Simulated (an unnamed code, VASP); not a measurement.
# TiPd: VASP beside the unnamed code

```
Ti Pd
1.0
     3.18000    0.00000    0.00000
     0.00000    3.18000    0.00000
     0.00000    0.00000    3.18000
Ti Pd
1 1
Cartesian
  1.5395 1.5395 1.5395
  0.0000 0.0000 0.0000
```

Change from the starting cell: all Ti atoms moved +0.087 Å, as atom 1 towards its neighbour atom 2 (Pd) at 2.754 Å.

Alike in both runs: task single point; functional LDA; k mesh 16 × 16 × 16; occupations gaussian, width 0.15 eV; no spin polarisation.

|  | VASP | unnamed code |
| --- | --- | --- |
| version | VASP 6.6.1 | unnamed code |
| potentials or method | VASP PAW LDA potentials, release 64 (Ti_sv, Pd) | scalar-relativistic, plane waves, PAW |
| plane-wave cutoff (eV) | 520 | 420 |
| valence electrons in the cell | 22 | 30 |

The unnamed code gave:

- gap on the k mesh at the Fermi level (eV): none
- pressure (GPa): -11.3
- largest component of the traceless stress (GPa): 0.07
- rms of the force components (eV/Å): 0.118

**Question.** What did VASP give for the same quantities?

**Answer.** gap on the k mesh at the Fermi level (eV): none; pressure (GPa): -11.0; largest component of the traceless stress (GPa): 0.07; rms of the force components (eV/Å): 0.121.

Atom by atom the forces differ by 0.003 eV/Å (rms over components). A gap of «none» marks a metal or a gap that the smearing closes. The two sets of potentials don't hold the same shells in valence.
